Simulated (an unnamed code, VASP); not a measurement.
# Cross-check of CsLiMoO4 between VASP and the unnamed code, part 2 of 3

Wanted: the spread between two codes on one cell, functional and k mesh. The cell is taken from a series of runs on this material, whose earlier steps may have relaxed, scaled, displaced or heated it; both programs get it as it stands.

VASP 6.6.1 and the unnamed code.

So far: Set-up; the unnamed code: zone-centre phonons, PBEsol.

## 3. VASP: zone-centre phonons, PBEsol

Level of this step: PBEsol, no spin polarisation; plane waves and PAW (Cs_sv, Li_sv, Mo_sv, O) (VASP).

The same cell, functional and mesh now go to VASP, with its own data sets.

Lines of VASP's logs that name or quote its potential files are left out.

Input file INCAR:

```
SYSTEM = CsLiMoO4
PREC = Accurate
ENCUT = 750
EDIFF = 1E-08
NELM = 120
ISMEAR = 0
SIGMA = 0.01
LREAL = .FALSE.
ALGO = Normal
GGA = PS
NBANDS = 32
LASPH = .TRUE.
LORBIT = 11
LWAVE = .FALSE.
LCHARG = .FALSE.
ISIF = 2
IBRION = 8
GGA_COMPAT = .FALSE.
EFERMI = MIDGAP
KPAR = 2
```

Input file POSCAR:

```
CsLiMoO4
1.0
    0.0000000000      4.2023535921      4.2023535921
    4.2023535921      0.0000000000      4.2023535921
    4.2023535921      4.2023535921      0.0000000000
Cs Li Mo O
1 1 1 4
Direct
    0.7500000000      0.7500000000      0.7500000000
    0.5000000000      0.5000000000      0.5000000000
    0.2500000000      0.2500000000      0.2500000000
    0.8864429071      0.3711856976      0.3711856976
    0.3711856976      0.3711856976      0.8864429071
    0.3711856976      0.8864429071      0.3711856976
    0.3711856976      0.3711856976      0.3711856976
```

Input file KPOINTS:

```
Automatic mesh
0
Gamma
4 4 4
0 0 0
```

Potentials, in the order of the species: Cs_sv, Li_sv, Mo_sv and O (PBE family, release 64).

Launch:

```sh
$ mpirun -np 2 vasp_std
```

Output:

```text
[banner, memory and clock lines left out]
running    2 mpi-ranks, on    1 nodes
 distrk:  each k-point on    1 cores,    2 groups
 distr:  one band on    1 cores,    1 groups

 POSCAR found type information on POSCAR CsLiMoO
 POSCAR found :  4 types and       7 ions
|                                                                             |
|               ----> ADVICE to this user running VASP <----                  |
|                                                                             |
|     You enforced a specific xc type in the INCAR file but a different       |
|     [... a line on the potential file left out ...]
|     I HOPE YOU KNOW WHAT YOU ARE DOING!                                     |
|                                                                             |

 LDA part: xc-table for (Slater+PW92), standard interpolation
 POSCAR, INCAR and KPOINTS ok, starting setup
 FFT: planning ... GRIDC
 FFT: planning ... GRID_SOFT
 FFT: planning ... GRID
 WAVECAR not read
 entering main loop
       N       E                     dE             d eps       ncg     rms          rms(c)
DAV:   1     0.534470221353E+03    0.53447E+03   -0.31132E+04   520   0.192E+03
DAV:   2    -0.241026794495E+02   -0.55857E+03   -0.54285E+03   696   0.408E+02
DAV:   3    -0.616605593429E+02   -0.37558E+02   -0.37416E+02   664   0.109E+02
DAV:   4    -0.633564332817E+02   -0.16959E+01   -0.16926E+01   944   0.169E+01
DAV:   5    -0.633982870622E+02   -0.41854E-01   -0.41853E-01   600   0.220E+00    0.657E+01
DAV:   6    -0.526377729319E+02    0.10761E+02   -0.59279E+01   592   0.580E+01    0.121E+01
DAV:   7    -0.513754433736E+02    0.12623E+01   -0.17836E+01   568   0.301E+01    0.188E+01
DAV:   8    -0.508228300320E+02    0.55261E+00   -0.12925E+00   544   0.849E+00    0.425E+00
DAV:   9    -0.508085008218E+02    0.14329E-01   -0.15179E-01   720   0.242E+00    0.111E+00
DAV:  10    -0.508185407270E+02   -0.10040E-01   -0.31432E-02   576   0.143E+00    0.659E-01
DAV:  11    -0.508217977100E+02   -0.32570E-02   -0.13757E-02   536   0.888E-01    0.320E-01
DAV:  12    -0.508229425761E+02   -0.11449E-02   -0.18571E-03   576   0.290E-01    0.375E-02
DAV:  13    -0.508231866549E+02   -0.24408E-03   -0.34007E-04   656   0.902E-02    0.487E-02
DAV:  14    -0.508231822306E+02    0.44243E-05   -0.58013E-05   608   0.569E-02    0.855E-03
DAV:  15    -0.508231832255E+02   -0.99486E-06   -0.43989E-06   640   0.116E-02    0.665E-03
DAV:  16    -0.508231831607E+02    0.64798E-07   -0.74019E-07   616   0.644E-03    0.122E-03
DAV:  17    -0.508231832463E+02   -0.85625E-07   -0.14705E-07   656   0.221E-03    0.560E-04
DAV:  18    -0.508231832518E+02   -0.54970E-08   -0.39966E-08   536   0.112E-03
   1 F= -.50823183E+02 E0= -.50823183E+02  d E =0.000000E+00
 Linear response reoptimize wavefunctions to high precision
DAV:   1    -0.508231832458E+02    0.59745E-08   -0.16111E-09   432   0.287E-04
DAV:   2    -0.508231832460E+02   -0.17099E-09   -0.33988E-10   400   0.107E-04
DAV:   3    -0.508231832458E+02    0.14006E-09   -0.19039E-10   352   0.623E-05
 Linear response DOF=           4
 Linear response progress:
  Degree of freedom:   1/  4
       N       E                     dE             d eps       ncg     rms          rms(c)
RMM:   1    -0.192810687459E+00   -0.19281E+00    0.91033E-02  2752   0.854E-01
RMM:   2    -0.194844629702E+00   -0.20339E-02   -0.39623E-03  2073   0.184E-01    0.146E-02
RMM:   3    -0.195034681159E+00   -0.19005E-03   -0.18536E-04  2087   0.449E-02    0.675E-03
RMM:   4    -0.195113008543E+00   -0.78327E-04   -0.27060E-05  2252   0.170E-02    0.286E-03
RMM:   5    -0.195124619143E+00   -0.11611E-04   -0.30033E-06  2291   0.575E-03    0.155E-03
RMM:   6    -0.195124917520E+00   -0.29838E-06   -0.60122E-07  2366   0.269E-03    0.682E-04
RMM:   7    -0.195118196238E+00    0.67213E-05   -0.14158E-07  2500   0.126E-03    0.149E-04
RMM:   8    -0.195116264117E+00    0.19321E-05    0.42160E-08  2564   0.545E-04    0.613E-05
RMM:   9    -0.195115839486E+00    0.42463E-06    0.26203E-08  2655   0.276E-04    0.380E-05
RMM:  10    -0.195115975008E+00   -0.13552E-06    0.58521E-07  2743   0.160E-04    0.104E-05
RMM:  11    -0.195116033736E+00   -0.58728E-07    0.16056E-07  2749   0.979E-05    0.650E-06
RMM:  12    -0.195116046608E+00   -0.12873E-07    0.20991E-07  2790   0.638E-05    0.257E-06
RMM:  13    -0.195116042311E+00    0.42971E-08   -0.11687E-07  2772   0.460E-05    0.159E-06
RMM:  14    -0.195116043764E+00   -0.14532E-08    0.38323E-09  2538   0.352E-05    0.803E-07
 first order change of Fermi-energy  -0.15067E-04
 force on displaced ion       1 direction 1 :  -0.377   0.000   0.000
 Linear response progress:
  Degree of freedom:   2/  4
       N       E                     dE             d eps       ncg     rms          rms(c)
RMM:   1    -0.171547652779E+00   -0.17155E+00    0.25286E+00  1781   0.117E+01
RMM:   2    -0.174761117620E+00   -0.32135E-02   -0.32704E-02  2265   0.646E-01    0.121E-01
RMM:   3    -0.174324399376E+00    0.43672E-03   -0.80033E-03  2438   0.343E-01    0.738E-02
RMM:   4    -0.174398185629E+00   -0.73786E-04   -0.18874E-03  2505   0.156E-01    0.216E-02
RMM:   5    -0.174495080977E+00   -0.96895E-04   -0.81673E-04  2624   0.102E-01    0.448E-03
RMM:   6    -0.174574675126E+00   -0.79594E-04   -0.50054E-04  2707   0.697E-02    0.263E-03
RMM:   7    -0.174659678135E+00   -0.85003E-04   -0.31388E-04  2728   0.580E-02    0.167E-03
RMM:   8    -0.174734900981E+00   -0.75223E-04   -0.33186E-04  2705   0.513E-02    0.733E-04
RMM:   9    -0.174743501041E+00   -0.86001E-05   -0.27808E-04  2704   0.454E-02    0.284E-04
RMM:  10    -0.174755213806E+00   -0.11713E-04   -0.27379E-04  2847   0.420E-02    0.300E-04
RMM:  11    -0.174766117709E+00   -0.10904E-04   -0.39351E-04  2932   0.390E-02    0.492E-04
RMM:  12    -0.174757200918E+00    0.89168E-05   -0.32141E-04  2654   0.361E-02    0.861E-04
RMM:  13    -0.174765778408E+00   -0.85775E-05   -0.33367E-04  2798   0.334E-02    0.111E-03
RMM:  14    -0.174767342252E+00   -0.15638E-05   -0.25094E-04  2781   0.308E-02    0.132E-03
RMM:  15    -0.174761148295E+00    0.61940E-05   -0.19876E-04  2454   0.288E-02    0.203E-03
RMM:  16    -0.174753899079E+00    0.72492E-05   -0.17004E-04  2516   0.274E-02    0.321E-03
RMM:  17    -0.174751099235E+00    0.27998E-05   -0.14103E-04  2633   0.255E-02    0.353E-03
RMM:  18    -0.174756994401E+00   -0.58952E-05   -0.14594E-04  2581   0.243E-02    0.351E-03
RMM:  19    -0.174767547200E+00   -0.10553E-04   -0.13584E-04  2530   0.236E-02    0.290E-03
RMM:  20    -0.174781929567E+00   -0.14382E-04   -0.12807E-04  2857   0.228E-02    0.205E-03
RMM:  21    -0.174787289979E+00   -0.53604E-05   -0.12015E-04  2531   0.213E-02    0.201E-03
RMM:  22    -0.174789895336E+00   -0.26054E-05   -0.11194E-04  2563   0.202E-02    0.217E-03
RMM:  23    -0.174795521528E+00   -0.56262E-05   -0.10259E-04  2534   0.191E-02    0.209E-03
 first order change of Fermi-energy  -0.28185E-03
 force on displaced ion       2 direction 1 :  -6.044  -0.000   0.000
 Linear response progress:
  Degree of freedom:   3/  4
       N       E                     dE             d eps       ncg     rms          rms(c)
RMM:   1    -0.849371381549E+00   -0.84937E+00    0.32178E+00  1503   0.134E+01
RMM:   2    -0.641913210603E+00    0.20746E+00   -0.23341E-01  1732   0.243E+00    0.790E-01
RMM:   3    -0.637301347846E+00    0.46119E-02   -0.12939E-02  2360   0.485E-01    0.522E-01
RMM:   4    -0.635239360770E+00    0.20620E-02   -0.37539E-03  2138   0.315E-01    0.217E-01
RMM:   5    -0.634411317062E+00    0.82804E-03   -0.69015E-04  2454   0.110E-01    0.504E-02
RMM:   6    -0.634687060161E+00   -0.27574E-03   -0.17991E-04  2414   0.511E-02    0.116E-02
RMM:   7    -0.634797435887E+00   -0.11038E-03   -0.52572E-05  2478   0.245E-02    0.408E-03
RMM:   8    -0.634836523824E+00   -0.39088E-04   -0.19750E-05  2613   0.128E-02    0.220E-03
RMM:   9    -0.634838362909E+00   -0.18391E-05    0.55513E-06  2719   0.737E-03    0.470E-04
RMM:  10    -0.634843873646E+00   -0.55107E-05    0.35977E-05  2763   0.408E-03    0.514E-04
RMM:  11    -0.634842041532E+00    0.18321E-05    0.14142E-05  2812   0.257E-03    0.120E-04
RMM:  12    -0.634842318082E+00   -0.27655E-06    0.82306E-06  2828   0.163E-03    0.998E-05
RMM:  13    -0.634843332280E+00   -0.10142E-05    0.86047E-06  2764   0.103E-03    0.526E-05
RMM:  14    -0.634843589473E+00   -0.25719E-06    0.32223E-06  2957   0.682E-04    0.440E-05
[...]
RMM:  19    -0.634844001769E+00    0.71764E-07   -0.60667E-07  2721   0.143E-04    0.264E-05
RMM:  20    -0.634844112942E+00   -0.11117E-06    0.10079E-06  2542   0.125E-04    0.121E-05
RMM:  21    -0.634844194546E+00   -0.81605E-07    0.33280E-07  2725   0.103E-04    0.185E-05
RMM:  22    -0.634844253522E+00   -0.58976E-07   -0.30776E-07  2731   0.864E-05    0.275E-05
RMM:  23    -0.634844281338E+00   -0.27816E-07    0.13867E-06  2779   0.748E-05    0.347E-05
RMM:  24    -0.634844297899E+00   -0.16561E-07    0.37662E-07  2834   0.652E-05    0.369E-05
RMM:  25    -0.634844312796E+00   -0.14897E-07   -0.24448E-07  2667   0.610E-05    0.405E-05
RMM:  26    -0.634844309988E+00    0.28077E-08    0.98276E-07  2607   0.565E-05    0.406E-05
 first order change of Fermi-energy  -0.19829E-04
 force on displaced ion       3 direction 1 : -60.759   0.000   0.000
 Linear response progress:
  Degree of freedom:   4/  4
       N       E                     dE             d eps       ncg     rms          rms(c)
RMM:   1    -0.405420054097E+00   -0.40542E+00   -0.29211E-02  3681   0.289E+00
RMM:   2    -0.369780920160E+00    0.35639E-01   -0.17912E-02  2708   0.630E-01    0.541E-01
RMM:   3    -0.371004698209E+00   -0.12238E-02   -0.33538E-03  3162   0.242E-01    0.420E-01
RMM:   4    -0.371838407560E+00   -0.83371E-03   -0.12999E-03  2973   0.165E-01    0.149E-01
RMM:   5    -0.372638004093E+00   -0.79960E-03   -0.40175E-04  3375   0.888E-02    0.319E-02
RMM:   6    -0.372571227350E+00    0.66777E-04   -0.14718E-04  3585   0.449E-02    0.202E-02
RMM:   7    -0.372505724530E+00    0.65503E-04   -0.51724E-05  3714   0.221E-02    0.565E-03
RMM:   8    -0.372494344445E+00    0.11380E-04   -0.40929E-05  3793   0.111E-02    0.360E-03
RMM:   9    -0.372486608936E+00    0.77355E-05   -0.11323E-05  3635   0.664E-03    0.114E-03
RMM:  10    -0.372492303894E+00   -0.56950E-05   -0.13050E-05  3954   0.394E-03    0.516E-04
RMM:  11    -0.372491105296E+00    0.11986E-05    0.66441E-06  3935   0.234E-03    0.276E-04
RMM:  12    -0.372491767183E+00   -0.66189E-06   -0.35378E-06  4111   0.135E-03    0.729E-05
RMM:  13    -0.372491917283E+00   -0.15010E-06    0.10670E-09  4197   0.784E-04    0.775E-05
RMM:  14    -0.372491784375E+00    0.13291E-06    0.11856E-06  4025   0.488E-04    0.354E-05
RMM:  15    -0.372491743065E+00    0.41310E-07   -0.52191E-07  4066   0.311E-04    0.221E-05
RMM:  16    -0.372491719950E+00    0.23115E-07   -0.36032E-07  4203   0.198E-04    0.129E-05
RMM:  17    -0.372491723610E+00   -0.36600E-08    0.13914E-07  4157   0.134E-04    0.123E-05
RMM:  18    -0.372491734212E+00   -0.10602E-07   -0.15927E-07  4053   0.990E-05    0.655E-06
RMM:  19    -0.372491770656E+00   -0.36444E-07   -0.11942E-07  3864   0.783E-05    0.627E-06
RMM:  20    -0.372491760425E+00    0.10231E-07   -0.53596E-08  3903   0.633E-05    0.346E-06
RMM:  21    -0.372491763884E+00   -0.34581E-08   -0.94787E-08  3797   0.537E-05    0.233E-06
 first order change of Fermi-energy  -0.77713E+00
 force on displaced ion       4 direction 1 : -15.308  12.533  12.533
 Linear response finished
```

[end of part 2 of 3]

[Lines on the potential files, build, host, timing and source positions are cut from VASP's logs without a mark.]

[Logs are printed without paths, hosts, clocks, repeated set-up lines and the standing remarks that a program may print on its own settings, such as how far it seeks lower states.]

[Hosts, paths, dates, database ids (printed as entryN), source tags and the programs' standing remarks are cut or masked in the printed files.]

[VASP runs that did not converge can be left out without a line of their own.]
